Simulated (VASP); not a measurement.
# BaSi2Sn3 (P-6m2) in VASP: a series of runs

BaSi2Sn3 is run at these levels: PBE; tasks: single point, relaxation of cell and atoms.

Everything below comes from runs of VASP 6.6.1. Logs are shortened: lines on timing, memory, paths and dates and some standing lists are left out, and cuts for length are marked.

## (1) The cell of the first run

The structure is hexagonal, space group P-6m2 (No. 187). Conventional cell: a = 5.043 Å, b = 5.043 Å, c = 7.246 Å, α = 90.00°, β = 90.00°, γ = 120.00°. Within 4.7 Å of Ba (site symmetry -6m2) lie 8 Sn at 3.56 to 3.62 Å and 6 Si at 3.77 Å. Sn (site symmetry 3m) has 3 Si at 2.93 Å and 4 Sn at 3.15 to 3.31 Å and 3 Ba at 3.56 Å within 3.9 Å. Sn (site symmetry -6m2) has 6 Si at 3.16 Å and 6 Sn at 3.31 Å and 2 Ba at 3.62 Å within 4.2 Å. Within 3.2 Å of Si (site symmetry 3m) lie 1 Si at 2.46 Å and 6 Sn at 2.93 to 3.16 Å.

## (2) Single point, PBE

Input file INCAR:

```
PREC     = Accurate       # precision mode
ENCUT    = 520            # plane-wave cutoff, eV
EDIFF    = 1E-7           # SCF threshold, eV
ISMEAR   = -1             # smearing method
SIGMA    = 0.05           # smearing width, eV
LREAL    = F              # projectors in reciprocal space
LASPH    = T              # aspherical terms in the spheres
NELM     = 100            # most SCF steps
ALGO     = Normal         # electronic algorithm
ISIF     = 2              # what is computed and relaxed
LWAVE    = F              # write WAVECAR
LCHARG   = F              # write CHGCAR
GGA      = PE             # functional
NBANDS   = 39             # bands
```

Input file KPOINTS:

```
regular mesh
0
Gamma
  5 5 3
```

Input file POSCAR:

```
BaSi2Sn3
1.0
    5.0432401042      0.0000000000      0.0000000000
   -2.5216200521      4.3675740476      0.0000000000
    0.0000000000      0.0000000000      7.2456739367
Ba Sn Si
1 3 2
Direct
    0.0000000000      0.0000000000      0.5000000000
    0.6666666667      0.3333333333      0.2176249454
    0.0000000000      0.0000000000      0.0000000000
    0.6666666667      0.3333333333      0.7823750546
    0.3333333333      0.6666666667      0.8304039031
    0.3333333333      0.6666666667      0.1695960969
```

Potentials or basis: VASP PAW PBE potentials, release 64 (Ba_sv, Sn_d, Si).

Started as:

```
> cat potpaw_PBE.64/Ba_sv/POTCAR potpaw_PBE.64/Sn_d/POTCAR potpaw_PBE.64/Si/POTCAR > POTCAR
> mpirun -np 1 vasp_std > vasp.out
```

OUTCAR:

```text
PREC = Accurate
   ENCUT = 520
   EDIFF = 1E-7
   ISMEAR = -1
   LREAL = F
   LASPH = T
   NELM = 100
   ISIF = 2
   GGA = PE

 ion  position               nearest neighbor table
   1  0.000  0.000  0.500-   2 3.56   4 3.56   2 3.56   4 3.56   2 3.56   4 3.56   3 3.62   3 3.62
                             6 3.77   5 3.77   5 3.77   6 3.77   5 3.77   6 3.77
   2  0.667  0.333  0.218-   6 2.93   6 2.93   6 2.93   4 3.15   3 3.31   3 3.31   3 3.31   1 3.56
                             1 3.56   1 3.56
   3  0.000  0.000  0.000-   5 3.16   6 3.16   5 3.16   6 3.16   5 3.16   6 3.16   2 3.31   4 3.31
                             2 3.31   4 3.31   2 3.31   4 3.31   1 3.62   1 3.62
   4  0.667  0.333  0.782-   5 2.93   5 2.93   5 2.93   2 3.15   3 3.31   3 3.31   3 3.31   1 3.56
                             1 3.56   1 3.56
   5  0.333  0.667  0.830-   6 2.46   4 2.93   4 2.93   4 2.93   3 3.16   3 3.16   3 3.16   1 3.77
                             1 3.77   1 3.77
   6  0.333  0.667  0.170-   5 2.46   2 2.93   2 2.93   2 2.93   3 3.16   3 3.16   3 3.16   1 3.77
                             1 3.77   1 3.77

  LATTYP: Found a hexagonal cell.
 ALAT       =     5.0432401042
 C/A-ratio  =     1.4367100886

  Lattice vectors:

 A1 = (   5.0432401042,   0.0000000000,   0.0000000000)
 A2 = (  -2.5216200521,   4.3675740476,   0.0000000000)
 A3 = (   0.0000000000,   0.0000000000,   7.2456739367)

Analysis of symmetry for initial positions (statically):
=====================================================================
 Subroutine PRICEL returns:
 Original cell was already a primitive cell.

 Routine SETGRP: Setting up the symmetry group for a
 hexagonal supercell.

 Subroutine GETGRP returns: Found 12 space group operations
 (whereof 12 operations were pure point group operations)
 out of a pool of 24 trial point group operations.

The static configuration has the point symmetry D_3h.

Analysis of symmetry for dynamics (positions and initial velocities):
=====================================================================
 Subroutine PRICEL returns:
 Original cell was already a primitive cell.

 Routine SETGRP: Setting up the symmetry group for a
 hexagonal supercell.

 Subroutine GETGRP returns: Found 12 space group operations
 (whereof 12 operations were pure point group operations)
 out of a pool of 24 trial point group operations.

The dynamic configuration has the point symmetry D_3h.

 Subroutine INISYM returns: Found 12 space group operations
 (whereof 12 operations are pure point group operations),
 and found     1 'primitive' translations

----------------------------------------------------------------------------------------

                                     Primitive cell

  volume of cell :     159.5985

  direct lattice vectors                    reciprocal lattice vectors
     5.043240104  0.000000000  0.000000000     0.198285225  0.114480028  0.000000000
    -2.521620052  4.367574048  0.000000000     0.000000000  0.228960056  0.000000000
     0.000000000  0.000000000  7.245673937     0.000000000  0.000000000  0.138013387

  length of vectors
     5.043240104  5.043240104  7.245673937     0.228960056  0.228960056  0.138013387

  position of ions in fractional coordinates (direct lattice)
     0.000000000  0.000000000  0.500000000
     0.666666667  0.333333333  0.217624945
     0.000000000  0.000000000  0.000000000
     0.666666667  0.333333333  0.782375055
     0.333333333  0.666666667  0.830403903
     0.333333333  0.666666667  0.169596097

  ion indices of the primitive-cell ions
   primitive index   ion index
                 1           1
                 2           2
                 3           3
                 4           4
                 5           5
                 6           6

----------------------------------------------------------------------------------------

 KPOINTS: regular mesh

Automatic generation of k-mesh.
 Grid dimensions read from file:
 generate k-points for:    5    5    3

 Generating k-lattice:

  Cartesian coordinates                     Fractional coordinates (reciprocal lattice)
     0.039657045  0.022896006  0.000000000     0.200000000  0.000000000  0.000000000
     0.000000000  0.045792011  0.000000000     0.000000000  0.200000000  0.000000000
     0.000000000  0.000000000  0.046004462     0.000000000  0.000000000  0.333333333

  Length of vectors
     0.045792011  0.045792011  0.046004462

  Shift w.r.t. Gamma in fractional coordinates (k-lattice)
     0.000000000  0.000000000  0.000000000

 Subroutine IBZKPT returns following result:
 ===========================================

 Found     10 irreducible k-points:

 Following reciprocal coordinates:
            Coordinates               Weight
  0.000000  0.000000  0.000000      1.000000
  0.200000  0.000000  0.000000      6.000000
  0.400000  0.000000  0.000000      6.000000
  0.200000  0.200000  0.000000      6.000000
  0.400000  0.200000  0.000000      6.000000
  0.000000  0.000000  0.333333      2.000000
  0.200000  0.000000  0.333333     12.000000
  0.400000  0.000000  0.333333     12.000000
  0.200000  0.200000  0.333333     12.000000
  0.400000  0.200000  0.333333     12.000000
   k-points           NKPTS =     10   k-points in BZ     NKDIM =     10   number of bands    NBANDS=     39
   number of dos      NEDOS =    301   number of ions     NIONS =      6
   total plane-waves  NPLWV =  86400
   dimension x,y,z NGX =    40 NGY =   40 NGZ =   54
   dimension x,y,z NGXF=    80 NGYF=   80 NGZF=  108
   ions per type =               1   3   2
   NGX,Y,Z   is equivalent  to a cutoff of  13.19, 13.19, 12.39 a.u.
   NGXF,Y,Z  is equivalent  to a cutoff of  26.37, 26.37, 24.78 a.u.
 SYSTEM =  unknown system
   PREC   = accura    normal or accurate (medium, high low for compatibility)
   ISTART =      0    job   : 0-new  1-cont  2-samecut
   ICHARG =      2    charge: 1-file 2-atom 10-const
   ISPIN  =      1    spin polarized calculation?
   LNONCOLLINEAR =      F non collinear calculations
   LSORBIT =      F    spin-orbit coupling
   LASPH  =      T    aspherical Exc in radial PAW
   ENCUT  =  520.0 eV  38.22 Ry    6.18 a.u.   9.38  9.38 13.47*2*pi/ulx,y,z
   NELM   =    100;   NELMIN=  2; NELMDL= -5     # of ELM steps
   EDIFF  = 0.1E-06   stopping-criterion for ELM
   LREAL  =      F    real-space projection
   EDIFFG = 0.1E-05   stopping-criterion for IOM
   NSW    =      0    number of steps for IOM
   IBRION =     -1    ionic relax: 0-MD 1-quasi-New 2-CG
   NFREE  =      0    steps in history (QN), initial steepest desc. (CG)
   ISIF   =      2    stress and relaxation
   ISYM   =      2    0-nonsym 1-usesym 2-fastsym
   POTIM  = 0.5000    time-step for ionic-motion
   TEBEG  =    0.0;   TEEND  =   0.0 temperature during run
   PSTRESS=    0.0 pullay stress
   NELECT =      60.0000    total number of electrons
   NUPDOWN=      -1.0000    fix difference up-down
   EMIN   =  10.00;   EMAX   =-10.00  energy-range for DOS
   EFERMI =   0.00;   METHOD = LEGACY
   ISMEAR =    -1;   SIGMA  =   0.05  broadening in eV -4-tet -1-fermi 0-gaus
   EFERMI_NEDOS =   21; number of points for ismear=-14 and -15
   IALGO  =     38    algorithm
   IMIX   =      4    mixing-type and parameters
     AMIX     =   0.40;   BMIX     =  1.00
     AMIX_MAG =   1.60;   BMIX_MAG =  1.00
  volume/ion in A,a.u.               =      26.60       179.50
  Fermi-wavevector in a.u.,A,eV,Ry     =   1.181542  2.232790 18.994284  1.396041
  Thomas-Fermi vector in A             =   2.317813
   LORBIT       =      0    0 simple, 1 ext, 2 COOP (PROOUT), +10 PAW based schemes
   GGA     = PE    functional components
   LHFCALC =     F    Hartree Fock is set to
   AEXX    =    0.0000 exact exchange contribution
   IVDW    =     0    specifies the selected vdW correction
   LEPSILON=     F    determine dielectric tensor
   LRPA    =     F    only Hartree local field effects (RPA)
 non-spin polarized calculation
  energy-cutoff  :      520.00
  volume of cell :      159.60
 maximum number of plane-waves:      4323
 NGX is ok and might be reduce to    40
   NGX = 19   NGY = 19   NGZ = 27

 number of electron      59.9999988 magnetization

 Free energy of the ion-electron system (eV)
  ---------------------------------------------------
  ext. energy  EPLUGINS =         0.00000000
  ---------------------------------------------------
  free energy    TOTEN  =       -24.77958418 eV

  energy without entropy =      -24.75899576  energy(sigma->0) =      -24.76928997

 E-fermi :   6.8053     XC(G=0):  -9.8648

 val. band max:        6.6481013617   @ k =   0.4000   0.2000   0.3333
 cond. band min:       6.8176534351   @ k =   0.2000   0.0000   0.3333
 fundamental gap:      0.1695520734
 Fermi energy:         6.8052610585

 k-point     1 :       0.0000    0.0000    0.0000
  band No.  band energies     occupation
      1     -21.5844      2.00000
      2     -14.9044      2.00000
      3     -14.9044      2.00000
      4     -14.8854      2.00000
      5     -14.8854      2.00000
      6     -14.8725      2.00000
[... 31 lines left out ...]
     38       8.8440      0.00000
     39       9.9187      0.00000

 k-point     2 :       0.2000    0.0000    0.0000
  band No.  band energies     occupation
      1     -21.5823      2.00000
      2     -14.9016      2.00000
      3     -14.8981      2.00000
      4     -14.8799      2.00000
      5     -14.8748      2.00000
      6     -14.8688      2.00000
[... 31 lines left out ...]
     38       9.5391      0.00000
     39       9.9237      0.00000

 k-point     3 :       0.4000    0.0000    0.0000
  band No.  band energies     occupation
      1     -21.5787      2.00000
      2     -14.8964      2.00000
      3     -14.8825      2.00000
      4     -14.8697      2.00000
      5     -14.8624      2.00000
      6     -14.8487      2.00000
[... 244 lines left out ...]
 k-point     9 :       0.2000    0.2000    0.3333
  band No.  band energies     occupation
      1     -21.5792      2.00000
      2     -14.9018      2.00000
      3     -14.8804      2.00000
      4     -14.8712      2.00000
      5     -14.8591      2.00000
      6     -14.8568      2.00000
[... 31 lines left out ...]
     38       9.9982      0.00000
     39      10.8209      0.00000

 k-point    10 :       0.4000    0.2000    0.3333
  band No.  band energies     occupation
      1     -21.5774      2.00000
      2     -14.9021      2.00000
      3     -14.8644      2.00000
      4     -14.8617      2.00000
      5     -14.8563      2.00000
      6     -14.8466      2.00000
[... 31 lines left out ...]
     38      11.0020      0.00000
     39      11.2087      0.00000

------------------------ aborting loop because EDIFF is reached ----------------------------------------

  FORCE on cell =-STRESS in cart. coord.  units (eV):
  Direction    XX          YY          ZZ          XY          YZ          ZX
  --------------------------------------------------------------------------------------
  -------------------------------------------------------------------------------------
  Total        0.2916096      0.2916096     -0.0089054      0.0000000     -0.0000000      0.0000000
  in kB        2.9274108      2.9274108     -0.0893998      0.0000000     -0.0000000      0.0000000
  external PRESSURE =       1.9218072 kB  Pullay stress =       0.0000000 kB

 VOLUME and BASIS-vectors are now :
 -----------------------------------------------------------------------------
  energy-cutoff  :      520.00
  volume of cell :      159.60
      direct lattice vectors                 reciprocal lattice vectors
     5.043240104  0.000000000  0.000000000     0.198285225  0.114480028  0.000000000
    -2.521620052  4.367574048  0.000000000     0.000000000  0.228960056  0.000000000
     0.000000000  0.000000000  7.245673937     0.000000000  0.000000000  0.138013387

 POSITION                                       TOTAL-FORCE (eV/Angst)
 -----------------------------------------------------------------------------------
      0.00000      0.00000      3.62284        -0.000000     -0.000000      0.000000
      2.52162      1.45586      1.57684        -0.000000      0.000000     -0.046683
      0.00000      0.00000      0.00000        -0.000000     -0.000000      0.000000
      2.52162      1.45586      5.66883         0.000000      0.000000      0.046683
     -0.00000      2.91172      6.01684        -0.000000     -0.000000      0.025904
     -0.00000      2.91172      1.22884         0.000000     -0.000000     -0.025904
 -----------------------------------------------------------------------------------
    total drift:                               -0.000000      0.000000      0.000000

  FREE ENERGIE OF THE ION-ELECTRON SYSTEM (eV)
  ---------------------------------------------------
  free  energy   TOTEN  =       -24.7795841837 eV

  energy  without entropy=      -24.7589957603  energy(sigma->0) =      -24.76928997
```

It used 61 s of CPU time on 1 thread of AMD EPYC 7R13 Processor (Zen 3), with other jobs on the host.

Results:

| Quantity | Value |
| --- | --- |
| Free energy | -24.7796 eV |
| Pressure | 0.2 GPa |
| Largest force | 0.047 eV/Å |
| Band gap on the k mesh | zero (band 30 reaches 7.11 eV, above the bottom of band 31 at 5.16 eV) |

Forces in eV/Å, atoms in the order of the input:
```
Ba   0.000  0.000  0.000
Sn   0.000  0.000 -0.047
Sn   0.000  0.000  0.000
Sn   0.000  0.000  0.047
Si   0.000  0.000  0.026
Si   0.000  0.000 -0.026
```

Caveat: spin-orbit coupling is left out, which moves the levels of the heavy elements.

(Part 1 of 2 ends here.)
